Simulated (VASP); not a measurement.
Input of a VASP 6.6.1 run:

The input INCAR:

```
PREC = Accurate
ENCUT = 520
EDIFF = 1E-6
ISMEAR = -1
SIGMA = 0.05
LREAL = False
LASPH = True
NELM = 100
ALGO = Normal
ISIF = 2
LWAVE = False
LCHARG = False
ISPIN = 2
MAGMOM = 0 0 0 0 4 4
LORBIT = 11
LMAXMIX = 4
LDIPOL = True
IDIPOL = 3
DIPOL = 0.5 0.5 0.500
GGA = PE
EFIELD = 0
LVHAR = True
LVACPOTAV = True
```

Contents of KPOINTS:

```
Automatic mesh
0
Gamma
  7 7 1
```

POSCAR

```
MnI2
1.0
    4.1600018707      0.0000000000      0.0000000000
   -2.0800009353      3.6026672998      0.0000000000
    0.0000000000      0.0000000000     25.2300000000
I Mn
4 2
Direct
    0.6666666667      0.3333333334      0.2972651605
    0.3333333333      0.6666666666      0.4324217202
    0.6666666667      0.3333333334      0.5675782798
    0.3333333333      0.6666666666      0.7027348395
    0.0000000000      0.0000000000      0.3648434403
    0.0000000000      0.0000000000      0.6351565597
```

Potentials or basis: VASP PAW PBE potentials, release 64 (I, Mn_pv).

Command:

```bash
$ cat potpaw_PBE.64/I/POTCAR potpaw_PBE.64/Mn_pv/POTCAR > POTCAR
$ mpirun -np 1 vasp_std > vasp.out
```

Predict the ionisation potential of the upper face.

5.53 eV.

What does it give for the band gap on the k mesh?

1.19 eV, indirect (least direct gap 1.37 eV).

What does it give for the net moment?

10.00 μB per cell.

What does it give for the largest force?

0.381 eV/Å.

Forces on the atoms (eV/Å):
```
I    0.000  0.000  0.254
I    0.000  0.000 -0.381
I    0.000  0.000  0.381
I    0.000  0.000 -0.254
Mn   0.000  0.000 -0.015
Mn   0.000  0.000  0.015
```

Caveat: spin-orbit coupling is left out, which moves the levels of the heavy elements; the cell's inner coordinates are idealised or old, which leaves forces on the atoms.

The VASP run behind this took 8 min of wall time on one MPI rank of Intel Xeon 6975P-C (Granite Rapids). The host was shared, so the time is rough.
